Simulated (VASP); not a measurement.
# Mg3Ti (Pmm2) in VASP: reference runs

Reference runs on Mg3Ti: the cell as given and a disturbed copy, and energy against volume gives the equilibrium volume and stiffness.

Everything below comes from runs of VASP 6.6.1. Logs are shortened: lines on timing, memory, paths and dates and some standing lists are left out, and cuts for length are marked.

### Step 1. Starting point

Symmetry: Pmm2, No. 25, orthorhombic system. Conventional cell: a = 3.067 Å, b = 5.050 Å, c = 5.475 Å, α = 90.00°, β = 90.00°, γ = 90.00°. Ti (site symmetry mm2) has 2 Ti at 3.07 Å and 10 Mg at 3.07 to 3.15 Å as nearest neighbours. Mg (site symmetry mm2) has 10 Mg at 3.03 to 3.25 Å and 2 Ti at 3.08 Å as nearest neighbours. Around Mg (site symmetry mm2) lie 8 Mg at 3.03 to 3.25 Å and 4 Ti at 3.07 Å. Mg (site symmetry mm2) is surrounded by 8 Mg at 3.07 to 3.14 Å and 4 Ti at 3.12 to 3.15 Å.

The cell comes from a database or a generator and needn't be the stable form of this composition.

### Step 2. Single point, PBE

INCAR reads:

```
SYSTEM = Mg3Ti
  ALGO = Normal
  EDIFF = 1E-7
  ENCUT = 520
  GGA = PE
  ISIF = 2
  ISMEAR = -1
  LASPH = .TRUE.
  LCHARG = .FALSE.
  LREAL = .FALSE.
  LWAVE = .FALSE.
  NBANDS = 17
  NELM = 80
  PREC = Accurate
  SIGMA = 0.05
```

KPOINTS reads:

```
k-points
0
G
  9 5 5
  0 0 0
```

POSCAR reads:

```
Mg3Ti
1.0
    3.0674040000      0.0000000000      0.0000000000
    0.0000000000      5.0495740000      0.0000000000
    0.0000000000      0.0000000000      5.4746370000
Ti Mg
1 3
Direct
    0.5000000000      0.0000000000      0.1672950000
    0.5000000000      0.5000000000      0.8459570000
    0.0000000000      0.5000000000      0.3230030000
    0.0000000000      0.0000000000      0.6637450000
```

Potentials or basis: VASP PAW PBE potentials, release 64 (Ti_sv, Mg).

The run is started by

```console
cat potpaw_PBE.64/Ti_sv/POTCAR potpaw_PBE.64/Mg/POTCAR > POTCAR
mpirun -np 1 vasp_std > vasp.out
```

OUTCAR:

```text
SYSTEM = Mg3Ti
   EDIFF = 1E-7
   ENCUT = 520
   GGA = PE
   ISIF = 2
   ISMEAR = -1
   LASPH = .TRUE.
   LREAL = .FALSE.
   NELM = 80
   PREC = Accurate

 ion  position               nearest neighbor table
   1  0.500  0.000  0.167-   3 3.07   3 3.07   3 3.07   3 3.07   2 3.08   2 3.08   4 3.12   4 3.12
                             4 3.15   4 3.15
   2  0.500  0.500  0.846-   3 3.03   3 3.03   1 3.08   1 3.08   4 3.12   4 3.12   4 3.12   4 3.12
                             3 3.25   3 3.25
   3  0.000  0.500  0.323-   2 3.03   2 3.03   1 3.07   1 3.07   1 3.07   1 3.07   4 3.14   4 3.14
                             2 3.25   2 3.25
   4  0.000  0.000  0.664-   2 3.12   2 3.12   2 3.12   2 3.12   1 3.12   1 3.12   3 3.14   3 3.14
                             1 3.15   1 3.15

  LATTYP: Found a simple orthorhombic cell.
 ALAT       =     3.0674040000
 B/A-ratio  =     1.6462044126
 C/A-ratio  =     1.7847785945

  Lattice vectors:

 A1 = (   3.0674040000,   0.0000000000,   0.0000000000)
 A2 = (   0.0000000000,   5.0495740000,   0.0000000000)
 A3 = (   0.0000000000,   0.0000000000,   5.4746370000)

Analysis of symmetry for initial positions (statically):
=====================================================================
 Subroutine PRICEL returns:
 Original cell was already a primitive cell.

 Routine SETGRP: Setting up the symmetry group for a
 simple orthorhombic supercell.

 Subroutine GETGRP returns: Found  4 space group operations
 (whereof  4 operations were pure point group operations)
 out of a pool of  8 trial point group operations.

The static configuration has the point symmetry C_2v.

Analysis of symmetry for dynamics (positions and initial velocities):
=====================================================================
 Subroutine PRICEL returns:
 Original cell was already a primitive cell.

 Routine SETGRP: Setting up the symmetry group for a
 simple orthorhombic supercell.

 Subroutine GETGRP returns: Found  4 space group operations
 (whereof  4 operations were pure point group operations)
 out of a pool of  8 trial point group operations.

The dynamic configuration has the point symmetry C_2v.

 Subroutine INISYM returns: Found  4 space group operations
 (whereof  4 operations are pure point group operations),
 and found     1 'primitive' translations

----------------------------------------------------------------------------------------

                                     Primitive cell

  volume of cell :      84.7971

  direct lattice vectors                    reciprocal lattice vectors
     3.067404000  0.000000000  0.000000000     0.326008573  0.000000000  0.000000000
     0.000000000  5.049574000  0.000000000     0.000000000  0.198036508  0.000000000
     0.000000000  0.000000000  5.474637000     0.000000000  0.000000000  0.182660512

  length of vectors
     3.067404000  5.049574000  5.474637000     0.326008573  0.198036508  0.182660512

  position of ions in fractional coordinates (direct lattice)
     0.500000000  0.000000000  0.167295000
     0.500000000  0.500000000  0.845957000
     0.000000000  0.500000000  0.323003000
     0.000000000  0.000000000  0.663745000

  ion indices of the primitive-cell ions
   primitive index   ion index
                 1           1
                 2           2
                 3           3
                 4           4

----------------------------------------------------------------------------------------

 KPOINTS: k-points

Automatic generation of k-mesh.
 Grid dimensions read from file:
 generate k-points for:    9    5    5

 Generating k-lattice:

  Cartesian coordinates                     Fractional coordinates (reciprocal lattice)
     0.036223175  0.000000000  0.000000000     0.111111111  0.000000000  0.000000000
     0.000000000  0.039607302  0.000000000     0.000000000  0.200000000  0.000000000
     0.000000000  0.000000000  0.036532102     0.000000000  0.000000000  0.200000000

  Length of vectors
     0.036223175  0.039607302  0.036532102

  Shift w.r.t. Gamma in fractional coordinates (k-lattice)
     0.000000000  0.000000000  0.000000000

 Subroutine IBZKPT returns following result:
 ===========================================

 Found     45 irreducible k-points:

 Following reciprocal coordinates:
            Coordinates               Weight
  0.000000  0.000000  0.000000      1.000000
  0.111111  0.000000  0.000000      2.000000
  0.222222  0.000000  0.000000      2.000000
  0.333333  0.000000  0.000000      2.000000
  0.444444  0.000000  0.000000      2.000000
  0.000000  0.200000  0.000000      2.000000
[... 16 lines left out ...]
  0.222222  0.200000  0.200000      8.000000
  0.333333  0.200000  0.200000      8.000000
 [... further k-points ...]
   k-points           NKPTS =     45   k-points in BZ     NKDIM =     45   number of bands    NBANDS=     17
   number of dos      NEDOS =    301   number of ions     NIONS =      4
   total plane-waves  NPLWV =  40320
   dimension x,y,z NGX =    24 NGY =   40 NGZ =   42
   dimension x,y,z NGXF=    48 NGYF=   80 NGZF=   84
   ions per type =               1   3
   NGX,Y,Z   is equivalent  to a cutoff of  13.01, 13.17, 12.75 a.u.
   NGXF,Y,Z  is equivalent  to a cutoff of  26.01, 26.34, 25.51 a.u.
 SYSTEM =  Mg3Ti
   PREC   = accura    normal or accurate (medium, high low for compatibility)
   ISTART =      0    job   : 0-new  1-cont  2-samecut
   ICHARG =      2    charge: 1-file 2-atom 10-const
   ISPIN  =      1    spin polarized calculation?
   LNONCOLLINEAR =      F non collinear calculations
   LSORBIT =      F    spin-orbit coupling
   LASPH  =      T    aspherical Exc in radial PAW
   ENCUT  =  520.0 eV  38.22 Ry    6.18 a.u.   5.70  9.39 10.18*2*pi/ulx,y,z
   NELM   =     80;   NELMIN=  2; NELMDL= -5     # of ELM steps
   EDIFF  = 0.1E-06   stopping-criterion for ELM
   LREAL  =      F    real-space projection
   EDIFFG = 0.1E-05   stopping-criterion for IOM
   NSW    =      0    number of steps for IOM
   IBRION =     -1    ionic relax: 0-MD 1-quasi-New 2-CG
   NFREE  =      0    steps in history (QN), initial steepest desc. (CG)
   ISIF   =      2    stress and relaxation
   ISYM   =      2    0-nonsym 1-usesym 2-fastsym
   POTIM  = 0.5000    time-step for ionic-motion
   TEBEG  =    0.0;   TEEND  =   0.0 temperature during run
   PSTRESS=    0.0 pullay stress
   NELECT =      18.0000    total number of electrons
   NUPDOWN=      -1.0000    fix difference up-down
   EMIN   =  10.00;   EMAX   =-10.00  energy-range for DOS
   EFERMI =   0.00;   METHOD = LEGACY
   ISMEAR =    -1;   SIGMA  =   0.05  broadening in eV -4-tet -1-fermi 0-gaus
   EFERMI_NEDOS =   21; number of points for ismear=-14 and -15
   IALGO  =     38    algorithm
   IMIX   =      4    mixing-type and parameters
     AMIX     =   0.40;   BMIX     =  1.00
     AMIX_MAG =   1.60;   BMIX_MAG =  1.00
  volume/ion in A,a.u.               =      21.20       143.06
  Fermi-wavevector in a.u.,A,eV,Ry     =   0.976574  1.845458 12.975842  0.953697
  Thomas-Fermi vector in A             =   2.107204
   LORBIT       =      0    0 simple, 1 ext, 2 COOP (PROOUT), +10 PAW based schemes
   GGA     = PE    functional components
   LHFCALC =     F    Hartree Fock is set to
   AEXX    =    0.0000 exact exchange contribution
   IVDW    =     0    specifies the selected vdW correction
   LEPSILON=     F    determine dielectric tensor
   LRPA    =     F    only Hartree local field effects (RPA)
 non-spin polarized calculation
  energy-cutoff  :      520.00
  volume of cell :       84.80
 maximum number of plane-waves:      2310
 NGX is ok and might be reduce to    24
   NGX = 11   NGY = 19   NGZ = 21

 number of electron      18.0000002 magnetization

 Free energy of the ion-electron system (eV)
  ---------------------------------------------------
  ext. energy  EPLUGINS =         0.00000000
  ---------------------------------------------------
  free energy    TOTEN  =       -11.59506593 eV

  energy without entropy =      -11.54378701  energy(sigma->0) =      -11.56942647

 E-fermi :   3.6899     XC(G=0):  -9.1956

 val. band max:        3.6713117101   @ k =   0.1111   0.0000   0.0000
 cond. band min:       3.7008525939   @ k =   0.0000   0.0000   0.2000
 fundamental gap:      0.0295408838
 Fermi energy:         3.6898570687

 k-point     1 :       0.0000    0.0000    0.0000
  band No.  band energies     occupation
      1     -53.4421      2.00000
      2     -29.7499      2.00000
      3     -29.7168      2.00000
      4     -29.4792      2.00000
      5      -3.0329      2.00000
      6       1.1840      2.00000
[... 9 lines left out ...]
     16       7.8912      0.00000
     17       9.4522      0.00000

 k-point     2 :       0.1111    0.0000    0.0000
  band No.  band energies     occupation
      1     -53.4398      2.00000
      2     -29.7474      2.00000
      3     -29.7143      2.00000
      4     -29.5032      2.00000
      5      -2.8306      2.00000
      6       1.3503      2.00000
[... 9 lines left out ...]
     16       8.0654      0.00000
     17       9.4458      0.00000

 k-point     3 :       0.2222    0.0000    0.0000
  band No.  band energies     occupation
      1     -53.4337      2.00000
      2     -29.7411      2.00000
      3     -29.7079      2.00000
      4     -29.5637      2.00000
      5      -2.2311      2.00000
      6       1.8250      2.00000
[... 9 lines left out ...]
     16       8.3567      0.00000
     17       8.9874      0.00000

 k-point     4 :       0.3333    0.0000    0.0000
  band No.  band energies     occupation
      1     -53.4269      2.00000
      2     -29.7339      2.00000
      3     -29.7006      2.00000
      4     -29.6318      2.00000
      5      -1.2554      2.00000
      6       2.5134      2.00000
[... 9 lines left out ...]
     16       8.8601      0.00000
     17       9.0285      0.00000

 k-point     5 :       0.4444    0.0000    0.0000
  band No.  band energies     occupation
      1     -53.4224      2.00000
      2     -29.7291      2.00000
      3     -29.6959      2.00000
      4     -29.6760      2.00000
      5       0.0570      2.00000
      6       1.6593      2.00000
[... 9 lines left out ...]
     16       7.7028      0.00000
     17       7.9176      0.00000

 k-point     6 :       0.0000    0.2000    0.0000
  band No.  band energies     occupation
      1     -53.4421      2.00000
      2     -29.7502      2.00000
      3     -29.7167      2.00000
      4     -29.4792      2.00000
      5      -2.7906      2.00000
      6       0.5773      2.00000
[... 9 lines left out ...]
     16       7.1054      0.00000
     17      10.7157      0.00000
[... 281 lines left out ...]
 k-point    21 :       0.0000    0.2000    0.2000
  band No.  band energies     occupation
      1     -53.4421      2.00000
      2     -29.7502      2.00000
      3     -29.7169      2.00000
      4     -29.4792      2.00000
      5      -2.5869      2.00000
      6       0.2757      2.00000
[... 9 lines left out ...]
     16       8.3748      0.00000
     17       9.7363      0.00000

 k-point    22 :       0.1111    0.2000    0.2000
  band No.  band energies     occupation
      1     -53.4397      2.00000
      2     -29.7477      2.00000
      3     -29.7143      2.00000
      4     -29.5032      2.00000
      5      -2.3879      2.00000
      6       0.4465      2.00000
[... 9 lines left out ...]
     16       8.5610      0.00000
     17       9.6494      0.00000

 k-point    23 :       0.2222    0.2000    0.2000
  band No.  band energies     occupation
      1     -53.4337      2.00000
      2     -29.7413      2.00000
      3     -29.7079      2.00000
      4     -29.5636      2.00000
      5      -1.7987      2.00000
      6       0.9369      2.00000
[... 9 lines left out ...]
     16       7.9999      0.00000
     17       9.2358      0.00000

 k-point    24 :       0.3333    0.2000    0.2000
  band No.  band energies     occupation
      1     -53.4269      2.00000
      2     -29.7340      2.00000
      3     -29.7007      2.00000
      4     -29.6318      2.00000
      5      -0.8421      2.00000
      6       1.6687      2.00000
[... 9 lines left out ...]
     16       7.8747      0.00000
     17       8.3837      0.00000

 [... further k-points ...]

------------------------ aborting loop because EDIFF is reached ----------------------------------------

  FORCE on cell =-STRESS in cart. coord.  units (eV):
  Direction    XX          YY          ZZ          XY          YZ          ZX
  --------------------------------------------------------------------------------------
  -------------------------------------------------------------------------------------
  Total       -0.1860452     -0.7339549      0.1030980      0.0000000      0.0000000      0.0000000
  in kB       -3.5151826    -13.8675231      1.9479595      0.0000000      0.0000000      0.0000000
  external PRESSURE =      -5.1449154 kB  Pullay stress =       0.0000000 kB

 VOLUME and BASIS-vectors are now :
 -----------------------------------------------------------------------------
  energy-cutoff  :      520.00
  volume of cell :       84.80
      direct lattice vectors                 reciprocal lattice vectors
     3.067404000  0.000000000  0.000000000     0.326008573  0.000000000  0.000000000
     0.000000000  5.049574000  0.000000000     0.000000000  0.198036508  0.000000000
     0.000000000  0.000000000  5.474637000     0.000000000  0.000000000  0.182660512

 POSITION                                       TOTAL-FORCE (eV/Angst)
 -----------------------------------------------------------------------------------
      1.53370      0.00000      0.91588         0.000000      0.000000     -0.022412
      1.53370      2.52479      4.63131         0.000000      0.000000      0.033171
      0.00000      2.52479      1.76832         0.000000      0.000000      0.027187
      0.00000      0.00000      3.63376         0.000000      0.000000     -0.037946
 -----------------------------------------------------------------------------------
    total drift:                                0.000000      0.000000      0.000277

  FREE ENERGIE OF THE ION-ELECTRON SYSTEM (eV)
  ---------------------------------------------------
  free  energy   TOTEN  =       -11.5950659310 eV

  energy  without entropy=      -11.5437870131  energy(sigma->0) =      -11.56942647
```

Run time: 44 s. Hardware: 1 thread of Intel Xeon Platinum 8488C (Sapphire Rapids), shared host; peak memory 0.22 GiB.

What came out:

| Property | Result |
| --- | --- |
| Free energy | -11.5951 eV |
| Pressure | -0.5 GPa |
| Largest force | 0.038 eV/Å |
| Band gap on the k mesh | none (metal or under the smearing width) |

Forces in eV/Å, atoms in the order of the input:
```
Ti   0.000  0.000 -0.022
Mg   0.000  0.000  0.033
Mg   0.000  0.000  0.027
Mg   0.000  0.000 -0.038
```

Stress tensor (GPa, compression positive):
```
-0.35  0.00  0.00
 0.00 -1.39  0.00
 0.00  0.00  0.19
```

Levels at points of the mesh, in eV from the Fermi level:
| k point | band 5 | band 6 | band 7 | band 8 | band 9 | band 10 | band 11 | band 12 | band 13 | band 14 |
| --- | --- | --- | --- | --- | --- | --- | --- | --- | --- | --- |
| (0.00, 0.00, 0.00) | -6.72 | -2.51 | -1.70 | -1.23 | -1.15 | -0.10 | 0.34 | 1.70 | 1.73 | 2.66 |

### Step 3. Single point, PBE (atoms moved at random, drawn with an rms of 0.05 Å)

INCAR reads:

```
SYSTEM = Mg3Ti
ALGO     = Normal         ! electronic algorithm
EDIFF    = 1E-7           ! SCF threshold, eV
ENCUT    = 520            ! plane-wave cutoff, eV
GGA      = PE             ! functional
ISIF     = 2              ! what is computed and relaxed
ISMEAR   = -1             ! smearing method
LASPH    = .True.         ! aspherical terms in the spheres
LCHARG   = .False.        ! write CHGCAR
LREAL    = .False.        ! projectors in reciprocal space
LWAVE    = .False.        ! write WAVECAR
NBANDS   = 17             ! bands
NELM     = 60             ! most SCF steps
PREC     = Accurate       ! precision mode
SIGMA    = 0.05           ! smearing width, eV
```

KPOINTS reads:

```
k-points
0
Gamma
  9 5 5
  0 0 0
```

POSCAR reads:

```
Mg3Ti
1.0
    3.0674040000      0.0000000000      0.0000000000
    0.0000000000      5.0495740000      0.0000000000
    0.0000000000      0.0000000000      5.4746370000
Ti Mg
1 3
Direct
    0.4958500000      0.0017280000      0.1666210000
    0.4947560000      0.5010490000      0.8421190000
   -0.0013000000      0.4935790000      0.3252470000
   -0.0033470000     -0.0026350000      0.6711260000
```

Potentials or basis: VASP PAW PBE potentials, release 64 (Ti_sv, Mg).

The run is started by

```console
cat potpaw_PBE.64/Ti_sv/POTCAR potpaw_PBE.64/Mg/POTCAR > POTCAR
mpirun -np 1 vasp_std > vasp.out
```

It took 1.8 min on 1 thread of Intel Xeon Platinum 8488C (Sapphire Rapids), shared host; peak memory 0.3 GiB.

It converged, with:

```
Free energy            : -11.5856 eV
Pressure               : -0.5 GPa
Largest force          : 0.186 eV/Å
Band gap on the k mesh : none (metal or under the smearing width)
```

Forces on the atoms (eV/Å):
```
Ti   0.019 -0.122  0.087
Mg   0.014 -0.038  0.137
Mg  -0.023  0.121 -0.043
Mg  -0.009  0.039 -0.182
```

Stress tensor (GPa, compression positive):
```
-0.24 -0.01 -0.03
-0.01 -1.36  0.05
-0.03  0.05  0.00
```

Levels at points of the mesh, in eV from the Fermi level:
```tsv
k point	band 6	band 7	band 8	band 9	band 10	band 11	band 12	band 13
(0.00, 0.00, 0.00)	-2.49	-1.70	-1.25	-1.15	-0.10	0.33	1.70	1.73
```

### Step 4. Equation of state, PBE, 19.93 Å³/atom (volume scaled by 0.94)

INCAR reads:

```
PREC = Accurate
ENCUT = 520
EDIFF = 1E-7
ISMEAR = -1
SIGMA = 0.05
LREAL = F
LASPH = T
NELM = 60
ALGO = Normal
ISIF = 2
LWAVE = F
LCHARG = F
GGA = PE
NBANDS = 17
```

KPOINTS reads:

```
Automatic mesh
0
Gamma
  9 5 5
```

POSCAR reads:

```
Mg3Ti
1.0
    3.0047863482      0.0000000000      0.0000000000
    0.0000000000      4.9464925453      0.0000000000
    0.0000000000      0.0000000000      5.3628783555
Ti Mg
1 3
Direct
    0.5000000000      0.0000000000      0.1672950000
    0.5000000000      0.5000000000      0.8459570000
    0.0000000000      0.5000000000      0.3230030000
    0.0000000000      0.0000000000      0.6637450000
```

The run is started by

```console
cat potpaw_PBE.64/Ti_sv/POTCAR potpaw_PBE.64/Mg/POTCAR > POTCAR
mpirun -np 1 vasp_std > vasp.out
```

It took 47 s on 1 thread of Intel Xeon Platinum 8488C (Sapphire Rapids), shared host; peak memory 0.22 GiB.

The run converged. Its results:

* Free energy: -11.5590 eV
* Pressure: 2.9 GPa
* Largest force: 0.104 eV/Å
* Band gap on the k mesh: none (metal or under the smearing width)

(Continued in part 2 of 2.)
